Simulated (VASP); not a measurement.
# La8In8HO24 (a cell with a defect) in VASP: a series of runs, part 2 of 2

VASP 6.6.1.

### Step 3. Single point, LDA

Input file INCAR:

```
SYSTEM = La8In8HO24
PREC = Accurate ; ENCUT = 520
EDIFF = 1E-6 ; ISMEAR = 0
SIGMA = 0.01 ; LREAL = Auto
LASPH = .True. ; NELM = 100
ALGO = Normal ; ISIF = 2
LWAVE = .False. ; LCHARG = .False.
GGA = CA ; NELECT = 336.0
NBANDS = 194
```

Input file KPOINTS:

```
Automatic mesh
0
Gamma
  1 1 1
  0.25 0.25 0.25
```

Input file POSCAR:

```
La8In8HO24
1.0
    0.0000000000      8.1255218500      5.6516187200
    5.8948238100      0.0000000000      5.6516187200
    5.8948238100      8.1255218500      0.0000000000
La In O H
8 8 24 1
Direct
    0.1683375654      0.8542330089      0.0847750393
    0.6665163946      0.3549079593      0.5831597723
    0.3598725083      0.1614970579      0.3905664312
    0.8646239802      0.6562252536      0.8858223619
    0.1443183602      0.3357860372      0.1052919464
    0.6448550543      0.8346684971      0.6068624585
    0.3344744474      0.6385814632      0.4177624074
    0.8488445193      0.1471158027      0.9023337143
    0.2533426781      0.2475953965      0.7467800402
    0.7700466817      0.7357442115      0.2523718354
    0.2522766592      0.7483957641      0.7488277806
    0.7523646167      0.2428599868      0.2488013576
    0.0033105426     -0.0013226166      0.4977031861
    0.5024236519      0.4938680795     -0.0016102795
    0.0047265032      0.4973852174      0.4971048961
    0.4996756670      0.0073585372     -0.0185727825
    0.4094466616      0.2170922427      0.8334986146
    0.9178133999      0.7100948961      0.3413794481
    0.2113911963      0.9084992835      0.5398451073
    0.7091516946      0.4075255465      0.0419862770
    0.2926372607      0.5880654630      0.9580336731
    0.7940988409      0.0867270334      0.4575272316
    0.0963588315      0.2933601338      0.6545720148
    0.5958718204      0.8012424209      0.1547544302
    0.0310908311      0.1663226986      0.0295148764
    0.5336650033      0.6661017071      0.5279036146
    0.1725225003      0.5293569429      0.7620635042
    0.6717320557      0.0211044915      0.2616108286
    0.0206244814      0.2819656409      0.4161374971
    0.5229146573      0.7790624159      0.9162002963
    0.2879124687      0.5160347233      0.2767504643
    0.7846697374      0.0131139107      0.7808273759
    0.4748474542      0.3283470331      0.4638057352
    0.9686238550      0.8269562262      0.9664427524
    0.3343773074      0.9672876429      0.7311554867
    0.8347600465      0.4663234774      0.2290452278
    0.4909843456      0.2055304398      0.0775468928
    0.9920663993      0.7132236207      0.5768052665
    0.2236451410      0.9799095107      0.2155645573
    0.7216052249      0.4789980600      0.7181963308
    0.6216050244      0.9185993721      0.1321762235
```

Potentials or basis: VASP PAW LDA potentials, release 64 (La, In_d, O, H).

Run with:

```bash
$ cat potpaw_LDA.64/La/POTCAR potpaw_LDA.64/In_d/POTCAR potpaw_LDA.64/O/POTCAR potpaw_LDA.64/H/POTCAR > POTCAR
$ mpirun -np 1 vasp_std > vasp.out
```

OUTCAR:

```text
SYSTEM = La8In8HO24
   PREC = Accurate
   ENCUT = 520
   EDIFF = 1E-6
   ISMEAR = 0
   LREAL = Auto
   LASPH = .True.
   NELM = 100
   ISIF = 2
   GGA = CA
   NELECT = 336.0

 ion  position               nearest neighbor table
   1  0.168  0.854  0.085-  18 2.33  39 2.37  25 2.39  21 2.45  35 2.61  30 2.62  11 3.32  14 3.32
                            16 3.32   9 3.41  10 3.48  15 3.58  12 3.85
   2  0.667  0.355  0.583-  17 2.33  26 2.37  40 2.40  22 2.45  36 2.61  29 2.61  13 3.31  10 3.32
                            12 3.32  15 3.42  16 3.48   9 3.59
   3  0.360  0.161  0.391-  19 2.35  28 2.38  37 2.38  23 2.45  31 2.62  33 2.62  15 3.30   9 3.31
                            14 3.38  12 3.38  13 3.58  11 3.59
[... 1042 lines left out ...]
  in kB      -28.7702156     -9.5511435    -17.4638753     -0.5629342     -0.3744530     -4.7988005
  external PRESSURE =     -18.5950782 kB  Pullay stress =       0.0000000 kB

 VOLUME and BASIS-vectors are now :
 -----------------------------------------------------------------------------
  energy-cutoff  :      520.00
  volume of cell :      541.41
      direct lattice vectors                 reciprocal lattice vectors
     0.000000000  8.125521850  5.651618720    -0.084820177  0.061534509  0.088470229
     5.894823810  0.000000000  5.651618720     0.084820177 -0.061534509  0.088470229
     5.894823810  8.125521850  0.000000000     0.084820177  0.061534509 -0.088470229

 POSITION                                       TOTAL-FORCE (eV/Angst)
 -----------------------------------------------------------------------------------
      5.53529      2.05667      5.77918        -0.009288      0.012046      0.020124
      5.52974     10.15427      5.77270        -0.006078      0.008522      0.017901
      3.25432      6.09771      2.94658         0.035567      0.005454     -0.038870
      9.09010     14.22329      8.59526         0.058574      0.007922      0.010288
      2.60008      2.02821      2.71337        -0.023288      0.008736      0.022946
      8.49757     10.17086      8.36170        -0.023065      0.005212      0.032451
[... 33 lines left out ...]
      7.05725     11.69914      6.78535        -0.017297     -0.051741     -0.055688
      6.19414      6.12487      8.70465         0.778197     -0.024001     -0.053082
 -----------------------------------------------------------------------------------
    total drift:                                0.024998     -0.021197     -0.016036

  FREE ENERGIE OF THE ION-ELECTRON SYSTEM (eV)
  ---------------------------------------------------
  free  energy   TOTEN  =      -323.6178030718 eV

  energy  without entropy=     -323.6178030718  energy(sigma->0) =     -323.61780307
```

stdout:

```text
POSCAR found type information on POSCAR LaInO H
 POSCAR found :  4 types and      41 ions
 scaLAPACK will be used
 LDA part: xc-table for (Slater(with rela. corr.)+CA(PZ))
 , standard interpolation
 POSCAR, INCAR and KPOINTS ok, starting setup
 FFT: planning ... GRIDC
 FFT: planning ... GRID_SOFT
 FFT: planning ... GRID
 WAVECAR not read
 entering main loop
 the old and the new charge density differ
 old charge density:   337.00000 new  336.00000
    0.390E+01
```

Wall time 27 min (1 thread of Intel Xeon Platinum 8488C (Sapphire Rapids), shared host); peak memory 0.77 GiB.

What came out:

```
Free energy   : -323.6178 eV
Largest force : 0.780 eV/Å
```

Forces in eV/Å, atoms in the order of the input:
```
La  -0.009  0.012  0.020
La  -0.006  0.009  0.018
La   0.036  0.005 -0.039
La   0.059  0.008  0.010
La  -0.023  0.009  0.023
La  -0.023  0.005  0.032
La  -0.028 -0.007 -0.016
La  -0.058 -0.005 -0.031
In  -0.002 -0.002 -0.003
In  -0.059 -0.005  0.003
In  -0.028  0.002  0.020
In  -0.013  0.000 -0.015
In  -0.025 -0.007  0.018
In  -0.020  0.013 -0.007
In   0.004 -0.001  0.002
In  -0.050 -0.008  0.008
O   -0.017 -0.021  0.008
O   -0.017  0.021 -0.006
O   -0.025  0.002  0.055
O   -0.012  0.005  0.068
O   -0.022  0.027 -0.039
O   -0.004 -0.038 -0.044
O   -0.009 -0.002  0.009
O   -0.059 -0.001 -0.130
O   -0.031  0.068 -0.020
O   -0.036  0.061  0.009
O    0.007  0.018  0.026
O   -0.046 -0.034  0.023
O   -0.011  0.020  0.028
O   -0.026  0.034  0.007
O   -0.016  0.042  0.039
O   -0.036  0.023  0.076
O    0.002 -0.062  0.019
O   -0.020 -0.008  0.065
O   -0.021 -0.024 -0.006
O   -0.046 -0.046 -0.033
O   -0.053  0.031 -0.026
O    0.002 -0.018 -0.028
O   -0.018 -0.050 -0.034
O   -0.017 -0.052 -0.056
H    0.778 -0.024 -0.053
```

Levels at points of the mesh, in eV from the Fermi level:
| k point | band 166 | band 167 | band 168 | band 169 | band 170 | band 171 |
| --- | --- | --- | --- | --- | --- | --- |
| (0.25, 0.25, 0.25) | -0.18 | -0.13 | -0.06 | 3.34 | 4.81 | 4.90 |

Caveat: the cell carries a net charge on a neutralising background, which shifts energy and pressure; the cell is charged against a uniform background, so pressure and absolute levels hang on convention; spin-orbit coupling is left out, which moves the levels of the heavy elements.

### Step 4. Single point, LDA

Input file INCAR:

```
PREC     = Accurate       # precision mode
ENCUT    = 520            # plane-wave cutoff, eV
EDIFF    = 1E-6           # SCF threshold, eV
ISMEAR   = 0              # smearing method
SIGMA    = 0.01           # smearing width, eV
LREAL    = Auto         
LASPH    = True           # aspherical terms in the spheres
NELM     = 100            # most SCF steps
ALGO     = Normal         # electronic algorithm
ISIF     = 2              # what is computed and relaxed
LWAVE    = False          # write WAVECAR
LCHARG   = False          # write CHGCAR
NBANDS   = 194            # bands
NELECT   = 336.0
```

KPOINTS is that of step 3.

Input file POSCAR:

```
La8In8HO24
1.0
    0.0000000000      8.1255218500      5.6516187200
    5.8948238100      0.0000000000      5.6516187200
    5.8948238100      8.1255218500      0.0000000000
La In O H
8 8 24 1
Direct
    0.1683761316      0.8553907371      0.0849096312
    0.6667718252      0.3548038129      0.5837728398
    0.3632808427      0.1603325054      0.3871023466
    0.8670951022      0.6501776341      0.8826915900
    0.1447492515      0.3364019256      0.1049527414
    0.6448309034      0.8358786799      0.6064209162
    0.3372119355      0.6392711348      0.4154613220
    0.8487330199      0.1511024750      0.9019610601
    0.2550099069      0.2472635373      0.7453735946
    0.7667384547      0.7373221377      0.2553954037
    0.2501187657      0.7495192636      0.7495306291
    0.7532175770      0.2431555471      0.2495713085
    0.0034424827     -0.0014228843      0.4988928842
    0.5015391047      0.4961472714     -0.0025472769
    0.0064564361      0.4975352769      0.4950284008
    0.4981680118      0.0082495549     -0.0154433238
    0.4099977835      0.2161638837      0.8334001405
    0.9181950021      0.7104242407      0.3408144731
    0.2124750066      0.9083576811      0.5389815906
    0.7081021135      0.4062561459      0.0430745017
    0.2908048998      0.5901641193      0.9578624705
    0.7950019458      0.0866394471      0.4583778602
    0.0970643312      0.2943339760      0.6537991964
    0.5972865378      0.7981595089      0.1528117467
    0.0314640562      0.1676668576      0.0283802232
    0.5325278262      0.6656779154      0.5293206506
    0.1740019444      0.5291502315      0.7608169067
    0.6726545568      0.0219772282      0.2650338945
    0.0211410605      0.2816265331      0.4160655664
    0.5229070617      0.7804609404      0.9155259664
    0.2887565911      0.5174446454      0.2757585360
    0.7838144552      0.0120389494      0.7840370914
    0.4755400417      0.3289216931      0.4633192883
    0.9620020171      0.8276953247      0.9675880190
    0.3333121941      0.9668139050      0.7320691020
    0.8348325265      0.4666269959      0.2302342052
    0.4883428299      0.2108963077      0.0761991263
    0.9941438809      0.7133766505      0.5746635428
    0.2232330466      0.9799480838      0.2163221064
    0.7230294032      0.4796930975      0.7177359059
    0.6798669945      0.8884240454      0.0767562862
```

Run with:

```bash
$ cat potpaw_LDA.64/La/POTCAR potpaw_LDA.64/In_d/POTCAR potpaw_LDA.64/O/POTCAR potpaw_LDA.64/H/POTCAR > POTCAR
$ mpirun -np 1 vasp_std > vasp.out
```

Wall time 28 min (1 thread of Intel Xeon Platinum 8488C (Sapphire Rapids), shared host); peak memory 0.76 GiB.

Results (log left out):

```
Free energy   : -323.3619 eV
Largest force : 0.210 eV/Å
```

Forces on the atoms (eV/Å):
```
La   0.009  0.012  0.017
La   0.016  0.009  0.015
La  -0.002  0.006 -0.031
La   0.025  0.006 -0.015
La  -0.009  0.010  0.024
La  -0.007  0.006  0.034
La  -0.030 -0.006 -0.005
La  -0.012 -0.009  0.000
In  -0.001  0.005 -0.001
In  -0.009 -0.007 -0.004
In  -0.008 -0.009  0.011
In  -0.007  0.000 -0.006
In   0.003  0.005  0.010
In  -0.002  0.007  0.002
In   0.004  0.002  0.000
In  -0.003 -0.013 -0.007
O   -0.009 -0.019  0.003
O   -0.010  0.020 -0.010
O   -0.008  0.001  0.045
O   -0.003  0.003  0.058
O    0.002  0.016 -0.046
O    0.019 -0.019 -0.048
O   -0.013 -0.004  0.019
O    0.014 -0.011 -0.209
O   -0.023  0.058 -0.017
O   -0.016  0.065 -0.008
O    0.013  0.013  0.027
O   -0.005  0.009  0.036
O    0.003  0.020  0.011
O   -0.004  0.026  0.006
O   -0.001  0.043  0.041
O   -0.012  0.070  0.032
O    0.016 -0.059  0.021
O    0.010 -0.049  0.024
O   -0.009 -0.024 -0.019
O   -0.028 -0.040 -0.031
O   -0.015 -0.008 -0.014
O    0.004 -0.015 -0.029
O    0.007 -0.057 -0.051
O   -0.009 -0.041 -0.054
H    0.109 -0.029  0.168
```

Levels at points of the mesh, in eV from the Fermi level:
| k point | band 165 | band 166 | band 167 | band 168 | band 169 | band 170 | band 171 | band 172 |
| --- | --- | --- | --- | --- | --- | --- | --- | --- |
| (0.25, 0.25, 0.25) | -0.22 | -0.20 | -0.15 | -0.08 | 3.32 | 4.73 | 4.87 | 4.89 |

Caveat: the cell carries a net charge on a neutralising background, which shifts energy and pressure; the cell is charged against a uniform background, so pressure and absolute levels hang on convention; spin-orbit coupling is left out, which moves the levels of the heavy elements.
